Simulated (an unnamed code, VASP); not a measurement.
**Al24Si56H22O47 (amorphous Al2O3 on Si(100), 5.6 A) in two plane-wave programs**

Wanted: the spread between two codes on one cell, functional and k mesh. The cell is taken from a series of runs on this material, whose earlier steps may have relaxed, scaled, displaced or heated it; both programs get it as it stands.

Program: the unnamed code. Level of theory: plane waves, with VASP 6.6.1 beside it; PBE. Results are calculated unless marked as measured.

## (1) Set-up

The cell holds 149 atoms: 56 Si, 22 H, 24 Al and 47 O. Cell: a = 10.900 Å, b = 10.900 Å, c = 29.298 Å, α = 90.0°, β = 90.0°, γ = 90.0°. It derives from Si (7 planes of diamond Si(100)). A slab of 7 planes of diamond Si(100) (starting lattice constant a = 5.45 A), 10.90 x 10.90 A in plane, H on the bonds of its bottom face. 77 atoms (24 Al, 47 O, 6 H) packed at random on it at 3.05 g/cm^3 (a layer of 6.4 A) and pushed apart as soft spheres. Langevin MD at fixed cell with the MACE-MP-0b2 small potential (Batatia et al., arXiv:2401.00096), steps of 1 fs: 0.42 ps at 3000 K with the crystal held, 3000 to 800 K in 1.2 ps with the crystal held, 800 to 300 K in 0.6 ps with its inner planes held; soft walls kept the melt out of the crystal while it was held; a soft lid kept the melt together. Then the atoms relaxed with the bottom plane held, under. Vacuum lies along c.

## (2) the unnamed code: single point, PBE

The unnamed code runs on its default PAW (the set named soft_2) files.

With cell and atoms fixed, the geometry can't cause a difference; cores, projectors, grids and the points listed under the comparison can.

Input file input.yaml:

```yaml
crystal:
  lattice:
    - [10.9, 0.0, 0.0]
    - [0.0, 10.9, 0.0]
    - [0.0, 0.0, 29.29763]
  atoms:
    - { symbol: Si, position: [0.99774, 0.99751, 0.22818] }
    - { symbol: Si, position: [0.12505, 0.12505, 0.08537] }
    - { symbol: Si, position: [5.0e-05, 0.25005, 0.13187] }
    - { symbol: Si, position: [0.12361, 0.37766, 0.17898] }
    - { symbol: Si, position: [0.25005, 5.0e-05, 0.13187] }
    - { symbol: Si, position: [0.37552, 0.12767, 0.17754] }
    - { symbol: Si, position: [0.25115, 0.25263, 0.2242] }
    - { symbol: Si, position: [0.37505, 0.37505, 0.08537] }
    - { symbol: Si, position: [0.13096, 0.13024, 0.2713] }
    - { symbol: Si, position: [0.99247, 0.2473, 0.31371] }
    - { symbol: Si, position: [0.06678, 0.36464, 0.37302] }
    - { symbol: Si, position: [0.24216, 0.00226, 0.32163] }
    - { symbol: Si, position: [0.39973, 0.10008, 0.36423] }
    - { symbol: Si, position: [0.37474, 0.37487, 0.27302] }
    - { symbol: Si, position: [0.00118, 0.50472, 0.22735] }
    - { symbol: Si, position: [0.12505, 0.62505, 0.08537] }
    - { symbol: Si, position: [5.0e-05, 0.75005, 0.13187] }
    - { symbol: Si, position: [0.12417, 0.87522, 0.17985] }
    - { symbol: Si, position: [0.25005, 0.50005, 0.13187] }
    - { symbol: Si, position: [0.37251, 0.62594, 0.17874] }
    - { symbol: Si, position: [0.25091, 0.75187, 0.22753] }
    - { symbol: Si, position: [0.37505, 0.87505, 0.08537] }
    - { symbol: Si, position: [0.12305, 0.62896, 0.27699] }
    - { symbol: Si, position: [0.98953, 0.75569, 0.32344] }
    - { symbol: Si, position: [0.06987, 0.93012, 0.36391] }
    - { symbol: Si, position: [0.26411, 0.51038, 0.3223] }
    - { symbol: Si, position: [0.3675, 0.67304, 0.36053] }
    - { symbol: Si, position: [0.37478, 0.88754, 0.2714] }
    - { symbol: Si, position: [0.50183, 0.00579, 0.22386] }
    - { symbol: Si, position: [0.62505, 0.12505, 0.08537] }
[... 113 atom lines left out ...]
    - { symbol: H, position: [0.95418, 0.80966, 0.50048] }
    - { symbol: H, position: [0.88743, 0.08959, 0.45494] }
    - { symbol: H, position: [0.01755, 0.08668, 0.65214] }
    - { symbol: H, position: [0.76449, 0.45092, 0.49216] }
    - { symbol: H, position: [0.27032, 0.07485, 0.6767] }
    - { symbol: H, position: [0.99631, 0.52673, 0.45075] }
kpoints:
  mp_grid: { grid: [1, 1, 1] }
hamiltonian:
  xc: pbe
scf:
  occupations: { method: fermi_dirac, width: 0.025 }
output:
  forces: true
  eigenvalues: true
```

On the command line:

```bash
$ dft run input.yaml --threads 4 --pin off --max-ram 15872MiB --backend cpu --events-out ev --progress --plain --runs-dir out
```

Numbers of over 12 decimals in the logs are rounded to 6 here.

The log of the run:

```text
Engine: dft, aarch64-unknown-linux-gnu
Pseudopotentials: kind: paw
Pseudopotential: Si, paw, valence charge 4, recommended cutoff 420 eV (normal), Si.paw
Pseudopotential: H, paw, valence charge 1, recommended cutoff 420 eV (normal), H.paw
Pseudopotential: Al, paw, valence charge 3, recommended cutoff 420 eV (normal), Al.paw
Pseudopotential: O, paw, valence charge 6, recommended cutoff 420 eV (normal), O.paw
Functional definition: PBE
  parameter kappa = 0.804
  parameter beta = 0.066725
  exchange = pbe_x(kappa = kappa, mu = beta*pi^2/3)
  correlation = pbe_c(beta = beta)
Crystal: 149 atoms, lattice volume = 3480.851 Å³
Basis set: ecut = 420 eV, 67977 PW (Γ), exchange–correlation on 150×150×400 points (8 copies of the dense FFT grid, shifted against one another)
Bands: 449, of which v1, the nominal top of the filled ones, is band 300 counted from 1 (299 counted from 0)
Symmetry: 1 space group operations
Space group: P1 (ITA 1), of the structure as read, at distance tolerance 1.5e-4 Å
k-points: 1
Non-local potential: Si, projectors of the file, l = 0: 2, l = 1: 2, l = 2: 2
Non-local potential: H, projectors of the file, l = 0: 2, l = 1: 1
Non-local potential: Al, projectors of the file, l = 0: 2, l = 1: 2, l = 2: 1
Non-local potential: O, projectors of the file, l = 0: 2, l = 1: 2, l = 2: 1
PAW form: soft (Blöchl's): semilocal exchange-correlation on the pseudo side does not see the compensation charge
PAW one-centre angular grid: Si, 110 points (default); XC on 64 Gauss nodes
PAW one-centre angular grid: H, 110 points (default); XC on 64 Gauss nodes
PAW one-centre angular grid: Al, 110 points (default); XC on 64 Gauss nodes
PAW one-centre angular grid: O, 110 points (default); XC on 64 Gauss nodes
Initial density: superposition of atomic densities (neutral atoms: chi_scale 0, normalization atom), corrected by the library's trained network
Initial wavefunctions: pseudopotential atomic-orbital guess
Functional: x = pbe(κ = 0.804, μ = 0.219515), c = pbe(β = 0.066725)
SCF iter   1: F=—  HF=-75560.808710 eV  |F-HF|=—  |Δ(HF+E_count)|=         —  Δρ=5.98e-3  dr2=3.31e0  ethr=1.77e-3  ⟨swp⟩=7.0  Hψ=2304  notcnv=0  defer=107
preconditioner: auto → LDOS  [insulator: Δε(μ)=0.126 eV  Ē_g=9.366 eV  σ=0.025 eV  W_gap=0.85  n_scr=502 (ndim 8)  ℏωp=14.7 eV  f_vac=0.352  D(μ)=12.90/eV (n_scr^D=30)  ε∞_Penn≈3.5  β→1.0]
SCF iter   2: F=—  HF=-75560.808941 eV  |F-HF|=—  |Δ(HF+E_count)|=   2.31e-4  Δρ=7.72e-3  dr2=3.47e0  ethr=5.52e-4  ⟨swp⟩=2.0  Hψ=671  notcnv=0  defer=136
SCF iter   3: F=—  HF=-75560.531574 eV  |F-HF|=—  |Δ(HF+E_count)|=   2.77e-1  Δρ=1.75e-3  dr2=2.69e-1  ethr=5.52e-4  ⟨swp⟩=2.0  Hψ=509  notcnv=0  defer=136
SCF iter   4: F=—  HF=-75560.513436 eV  |F-HF|=—  |Δ(HF+E_count)|=   1.81e-2  Δρ=1.03e-3  dr2=6.74e-2  ethr=4.48e-5  ⟨swp⟩=3.0  Hψ=696  notcnv=0  defer=34
automatic band count: iteration 4 solves 347 bands in place of 449: the levels show a gap, and the empty bands left out lie too high to hold charge; the band table lists the bands solved (type scf.n_extra_bands for more)
SCF iter   5: F=—  HF=-75560.510408 eV  |F-HF|=—  |Δ(HF+E_count)|=   3.03e-3  Δρ=8.41e-4  dr2=3.11e-2  ethr=1.12e-5  ⟨swp⟩=3.0  Hψ=579  notcnv=0  defer=34
SCF iter   6: F=—  HF=-75560.509628 eV  |F-HF|=—  |Δ(HF+E_count)|=   7.80e-4  Δρ=5.48e-4  dr2=1.44e-2  ethr=5.18e-6  ⟨swp⟩=3.0  Hψ=558  notcnv=0  defer=34
SCF iter   7: F=—  HF=-75560.510245 eV  |F-HF|=—  |Δ(HF+E_count)|=   6.17e-4  Δρ=3.37e-4  dr2=5.14e-3  ethr=2.39e-6  ⟨swp⟩=3.0  Hψ=564  notcnv=0  defer=34
SCF iter   8: F=—  HF=-75560.510466 eV  |F-HF|=—  |Δ(HF+E_count)|=   2.21e-4  Δρ=2.13e-4  dr2=2.10e-3  ethr=8.57e-7  ⟨swp⟩=3.0  Hψ=602  notcnv=0  defer=34
SCF iter   9: F=—  HF=-75560.510673 eV  |F-HF|=—  |Δ(HF+E_count)|=   2.07e-4  Δρ=1.46e-4  dr2=9.41e-4  ethr=3.50e-7  ⟨swp⟩=2.0  Hψ=355  notcnv=0  defer=34
SCF iter  10: F=—  HF=-75560.510717 eV  |F-HF|=—  |Δ(HF+E_count)|=   4.44e-5  Δρ=9.26e-5  dr2=3.99e-4  ethr=1.57e-7  ⟨swp⟩=2.0  Hψ=528  notcnv=0  defer=34
SCF iter  11: F=—  HF=-75560.510752 eV  |F-HF|=—  |Δ(HF+E_count)|=   3.45e-5  Δρ=6.03e-5  dr2=1.75e-4  ethr=6.65e-8  ⟨swp⟩=2.0  Hψ=603  notcnv=0  defer=34
SCF iter  12: F=—  HF=-75560.510757 eV  |F-HF|=—  |Δ(HF+E_count)|=   5.38e-6  Δρ=3.42e-5  dr2=5.35e-5  ethr=2.92e-8  ⟨swp⟩=2.0  Hψ=651  notcnv=0  defer=34
SCF iter  13: F=—  HF=-75560.508293 eV  |F-HF|=—  |Δ(HF+E_count)|=   2.46e-3  Δρ=1.97e-5  dr2=1.75e-5  ethr=8.92e-9  ⟨swp⟩=3.0  Hψ=611  notcnv=0  defer=34
SCF iter  14: F=—  HF=-75560.508305 eV  |F-HF|=—  |Δ(HF+E_count)|=   1.21e-5  Δρ=1.25e-5  dr2=7.77e-6  ethr=2.91e-9  ⟨swp⟩=2.0  Hψ=565  notcnv=0  defer=34
SCF iter  15: F=—  HF=-75560.508310 eV  |F-HF|=—  |Δ(HF+E_count)|=   5.76e-6  Δρ=6.41e-6  dr2=2.24e-6  ethr=1.30e-9  ⟨swp⟩=3.0  Hψ=600  notcnv=0  defer=34
[...]
atom  49  Si     0.00365881     0.04426181     0.05554049
  atom  50  Si    -0.48397782    -0.51504022     0.19428147
  atom  51  Si     0.13237498     0.11163350     0.42820464
  atom  52  Si     0.23367844     0.67834991     1.17786511
  atom  53  Si    -2.36192981     7.43898604     3.85644388
  atom  54  Si    -0.02756577    -0.26431830     0.47477959
  atom  55  Si     0.85266132     0.09609168     4.49336951
  atom  56  Si     0.19265717     0.04018854     0.05992391
  atom  57  H     -0.01889766     0.01114766     0.02030205
  atom  58  H      0.01495486     0.01131657     0.00783894
  atom  59  H      0.01930515    -0.01587101     0.03213673
  atom  60  H      0.01391235     0.00165360     0.02214071
  atom  61  H      0.00895908     0.00264893     0.02342865
  atom  62  H     -0.02758833    -0.00694304     0.03277135
  atom  63  H      0.01388883    -0.00553103     0.01944887
  atom  64  H     -0.00286798    -0.00952768     0.02818038
  atom  65  H      0.00138853     0.00929198     0.01855890
  atom  66  H     -0.01320012    -0.00384945     0.02811779
  atom  67  H     -0.00591810    -0.01638410     0.03082622
  atom  68  H     -0.00132280    -0.00466524     0.02510147
  atom  69  H      0.00619429    -0.00552619     0.02540376
  atom  70  H      0.00098207     0.01504792     0.01793116
  atom  71  H      0.01218742     0.04154870    -0.00544509
  atom  72  H     -0.05167403    -0.05336441     0.02148098
[...]
atom 142  O      0.20610933     0.54720142    -3.16145647
  atom 143  O     -0.00388687     0.01446584     0.15222967
  atom 144  H     -0.01883760    -0.11419868    -0.10918709
  atom 145  H     -0.51906997    -0.70254885     3.39129088
  atom 146  H     -0.01759721     0.00280698    -0.02543052
  atom 147  H      0.01879521     0.08158436    -0.24484552
  atom 148  H      0.01760597     0.01485268    -0.07905591
  atom 149  H      0.17513166     0.08738394    -0.00809550
  max |Σ_I F_I| component: 9.78e-5 eV/Å
--- Band table (eV) ---
  k-point 0: bands = [... 296 lower, 1.1806, 1.2453, 1.2712, 1.3151, 1.3878, 1.4774, 1.4902, 1.5785, ... 43 higher]
```

The job ended after 57 s (4 threads of Arm Neoverse V2, shared host; peak memory 4.3 GiB).

Reading the cycles: dr2 is the Hartree energy of the density residual (eV), the measure of convergence; HF is the Harris–Foulkes estimate of the energy, which meets the free energy F at convergence.

## (3) VASP: single point, PBE

The same cell, functional, mesh and smearing now go to VASP, with its own data sets.

Lines of VASP's logs that name or quote its potential files are left out.

Input file INCAR:

```
SYSTEM = Al24Si56H22O47
PREC = Accurate
ENCUT = 520
EDIFF = 1E-06
NELM = 120
ISMEAR = -1
SIGMA = 0.025
LREAL = Auto
ALGO = Normal
GGA = PE
NBANDS = 404
LORBIT = 11
LWAVE = .FALSE.
LCHARG = .FALSE.
ISIF = 2
LASPH = .TRUE.
GGA_COMPAT = .FALSE.
```

Input file POSCAR:

```
Al24Si56H22O47
1.0
   10.9000000000      0.0000000000      0.0000000000
    0.0000000000     10.9000000000      0.0000000000
    0.0000000000      0.0000000000     29.2976300000
Si H Al O
56 22 24 47
Direct
    0.9977400000      0.9975100000      0.2281800000
    0.1250500000      0.1250500000      0.0853700000
    0.0000500000      0.2500500000      0.1318700000
    0.1236100000      0.3776600000      0.1789800000
    0.2500500000      0.0000500000      0.1318700000
    0.3755200000      0.1276700000      0.1775400000
    0.2511500000      0.2526300000      0.2242000000
    0.3750500000      0.3750500000      0.0853700000
    0.1309600000      0.1302400000      0.2713000000
    0.9924700000      0.2473000000      0.3137100000
    0.0667800000      0.3646400000      0.3730200000
    0.2421600000      0.0022600000      0.3216300000
    0.3997300000      0.1000800000      0.3642300000
    0.3747400000      0.3748700000      0.2730200000
    0.0011800000      0.5047200000      0.2273500000
    0.1250500000      0.6250500000      0.0853700000
    0.0000500000      0.7500500000      0.1318700000
    0.1241700000      0.8752200000      0.1798500000
    0.2500500000      0.5000500000      0.1318700000
    0.3725100000      0.6259400000      0.1787400000
    0.2509100000      0.7518700000      0.2275300000
    0.3750500000      0.8750500000      0.0853700000
    0.1230500000      0.6289600000      0.2769900000
    0.9895300000      0.7556900000      0.3234400000
    0.0698700000      0.9301200000      0.3639100000
    0.2641100000      0.5103800000      0.3223000000
    0.3675000000      0.6730400000      0.3605300000
    0.3747800000      0.8875400000      0.2714000000
    0.5018300000      0.0057900000      0.2238600000
    0.6250500000      0.1250500000      0.0853700000
[... 113 atom lines left out ...]
    0.4537900000      0.6505700000      0.4403800000
    0.0137500000      0.7252400000      0.5845000000
    0.7157900000      0.1788500000      0.5496300000
    0.6817200000      0.8766500000      0.4597300000
    0.7001000000      0.2773100000      0.4411400000
    0.4884100000      0.9523900000      0.6386100000
```

Input file KPOINTS:

```
Automatic mesh
0
Gamma
1 1 1
0 0 0
```

The projector-augmented-wave data sets are Si, H, Al and O (PBE family, release 64).

On the command line:

```bash
$ export OMP_NUM_THREADS=3
$ mpirun -np 1 vasp_gam
```

The log of the run:

```text
[banner, memory and clock lines left out]
running    1 mpi-ranks, on    1 nodes
[...]
Offloading initialized ...    1 GPUs detected
[...]
LDA part: xc-table for (Slater+PW92), standard interpolation
 POSCAR, INCAR and KPOINTS ok, starting setup
[...]
entering main loop
       N       E                     dE             d eps       ncg     rms          rms(c)
DAV:   1     0.488656111714E+04    0.48866E+04   -0.28181E+05   824   0.130E+03
DAV:   2    -0.189596750855E+03   -0.50762E+04   -0.47720E+04  1004   0.281E+02
DAV:   3    -0.941794813930E+03   -0.75220E+03   -0.74446E+03  1016   0.112E+02
DAV:   4    -0.969537348966E+03   -0.27743E+02   -0.27622E+02   952   0.237E+01
[...]
DAV:  42    -0.855692411864E+03   -0.23563E-05   -0.15223E-07   592   0.511E-04    0.430E-04
DAV:  43    -0.855692412895E+03   -0.10313E-05   -0.88066E-08   592   0.460E-04    0.284E-04
DAV:  44    -0.855692413726E+03   -0.83096E-06   -0.71732E-08   600   0.340E-04
   1 F= -.85569241E+03 E0= -.85566069E+03  d E =-.634477E-01
```

From OUTCAR (step 3):

```text
  FREE ENERGIE OF THE ION-ELECTRON SYSTEM (eV)
  ---------------------------------------------------
  free  energy   TOTEN  =      -855.6924137262 eV

  energy  without entropy=     -855.6289659892  energy(sigma->0) =     -855.66068986
```

## (4) Comparison

Known differences besides the potentials themselves: the cutoff is 420 eV in the unnamed code and 520 eV in VASP (PREC = Accurate, projectors in real space). Total energies have different zeros and are not compared.

Both answers:

```tsv
quantity	unnamed code	VASP	difference
gap on the k mesh (eV)	0.073	0.073	-0.001
```

Forces on 9 of the 149 atoms, those with the largest forces and the largest differences (eV/Å; atoms numbered as in POSCAR):

```tsv
atom	unnamed code x, y, z	VASP x, y, z
Si11	3.035, 3.677, 6.830	2.943, 3.633, 6.784
Si13	0.886, -1.385, 4.980	0.874, -1.373, 4.963
Si27	-1.021, 0.858, 5.822	-1.010, 0.855, 5.810
Si53	-2.362, 7.439, 3.856	-2.332, 7.522, 3.829
H77	0.018, 0.015, -0.079	-0.044, -0.052, 0.000
O109	-1.064, -1.118, -4.610	-1.072, -1.137, -4.706
O113	-1.871, -1.233, -4.354	-1.787, -1.199, -4.311
O115	-0.609, -8.055, -1.396	-0.617, -8.155, -1.399
O117	1.251, 1.368, -6.009	1.247, 1.373, -5.977
```

The forces differ by 20 meV/Å r.m.s., which is 1.8 % of the r.m.s. force of 1.086 eV/Å (both taken over all components). A gap on the mesh is an upper bound, since the band edges may lie between its points. Where the cell holds vacuum, a pressure given here is an average over it and none of the material.

## (5) Summary of results

| Property | Result |
| --- | --- |
| r.m.s. force difference (single point, PBE) | 1.8 % of the r.m.s. force |

**Reading.** The r.m.s. force difference is 1.8 % of the r.m.s. force (single point, PBE), within the 3 % picked in this series as the mark of a large difference. Such differences can come from data sets, numerical settings and the points named under the comparisons, not from the functional's error against experiment.

[Lines on the potential files, build, host, timing and source positions are cut from VASP's logs without a mark.]

[Logs are printed without paths, hosts, clocks, repeated set-up lines and the standing remarks that a program may print on its own settings, such as how far it seeks lower states.]

[Hosts, paths, dates, database ids (printed as entryN), source tags and the programs' standing remarks are cut or masked in the printed files.]

[VASP runs that did not converge can be left out without a line of their own.]
